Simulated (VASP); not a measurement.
A run of VASP 6.6.1:

INCAR

```
SYSTEM = TaSb
  ALGO = Normal
  EDIFF = 1E-6
  ENCUT = 520
  GGA = PS
  ISIF = 2
  ISMEAR = 0
  LASPH = .True.
  LCHARG = .True.
  LELF = .True.
  LREAL = .False.
  LVHAR = .True.
  LWAVE = .False.
  NBANDS = 15
  NELM = 100
  PREC = Accurate
  SIGMA = 0.1
```

File KPOINTS:

```
k-points
0
Gamma
  15 15 12
  0 0 0
```

File POSCAR:

```
TaSb
1.0
    3.5657591239      0.0000000000      0.0000000000
   -1.7828795620      3.0880379851      0.0000000000
    0.0000000000      0.0000000000      3.4484425507
Ta Sb
1 1
Direct
    0.3333333333      0.6666666667      0.5000000000
    0.0000000000      0.0000000000      0.0000000000
```

Potentials or basis: VASP PAW PBE potentials, release 64 (Ta_pv, Sb).

Run with:

```console
$ cat potpaw_PBE.64/Ta_pv/POTCAR potpaw_PBE.64/Sb/POTCAR > POTCAR
$ mpirun -np 1 vasp_std > vasp.out
```

Hardware: 1 thread of Intel(R) Xeon(R) Platinum 8488C (Sapphire Rapids), on a shared host.

Problem. Estimate the wall time of this run.

Solution. Run time: 53 s on 1 thread of Intel(R) Xeon(R) Platinum 8488C (Sapphire Rapids) (shared host), peak memory 0.24 GiB. Counts: scf iterations 11, k points 189.
